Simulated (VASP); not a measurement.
Crystal: CdCo3N.

```
CELL_PARAMETERS angstrom
3.84299 0.00000 0.00000
0.00000 3.84299 0.00000
0.00000 0.00000 3.84299
ATOMIC_POSITIONS crystal
Cd 0.00000 0.00000 0.00000
Co 0.00000 0.50000 0.50000
Co 0.50000 0.00000 0.50000
Co 0.50000 0.50000 0.00000
N 0.50000 0.50000 0.50000
```

| Item | Value |
| --- | --- |
| Program | VASP 6.6.1 |
| Task | relaxation of cell and atoms |
| Functional | PBEsol |
| Potentials or basis | VASP PAW PBE potentials, release 64 (Cd, Co, N) |
| Cutoff | 600 eV |
| k mesh | 10 × 10 × 10 |
| Occupations | gaussian, width 0.1 eV |
| Spin | collinear spin, typed start |
| Starting moments | [0.0, 1.16, 1.16, 1.16, 0.0] μB |

At the start: pressure -8.9 GPa; volume 11.35 Å³/atom.

Task: Where does the relaxation end?

Result: Over 6 steps the energy falls by 14.3 meV/atom and the volume is 10.86 Å³/atom (-4.4 %); space group Pm-3m (No. 221, to 0.05 Å); moment 3.05 μB per cell.

The path:
```
step  energy change (eV)  largest force (eV/Å)  pressure (GPa)  volume (Å³)
   1              0.0000                0.0000           -8.90        56.76
   2              0.0185                0.0000           11.74        51.73
   3             -0.0714                0.0000           -0.14        54.31
   4             -0.0714                0.0000            0.09        54.26
   5             -0.0714                0.0000           -0.11        54.30
   6             -0.0714                0.0000            0.03        54.28
```

Final structure:
```
Cd Co N
1.0
     3.78631    0.00000    0.00000
     0.00000    3.78631    0.00000
     0.00000    0.00000    3.78631
Cd Co N
1 3 1
Direct
  0.00000 0.00000 0.00000
  0.00000 0.50000 0.50000
  0.50000 0.00000 0.50000
  0.50000 0.50000 0.00000
  0.50000 0.50000 0.50000
```

Caveat: the PAW data sets were made with another functional, which shifts forces and pressure a little.

Run time: the PBEsol cell relaxation behind this (5 atoms in its input) took 8.5 min on one MPI rank of Intel Xeon Platinum 8488C (Sapphire Rapids). The command was `mpirun -np 1 vasp_std > vasp.out`. The host was shared, so the time is rough.
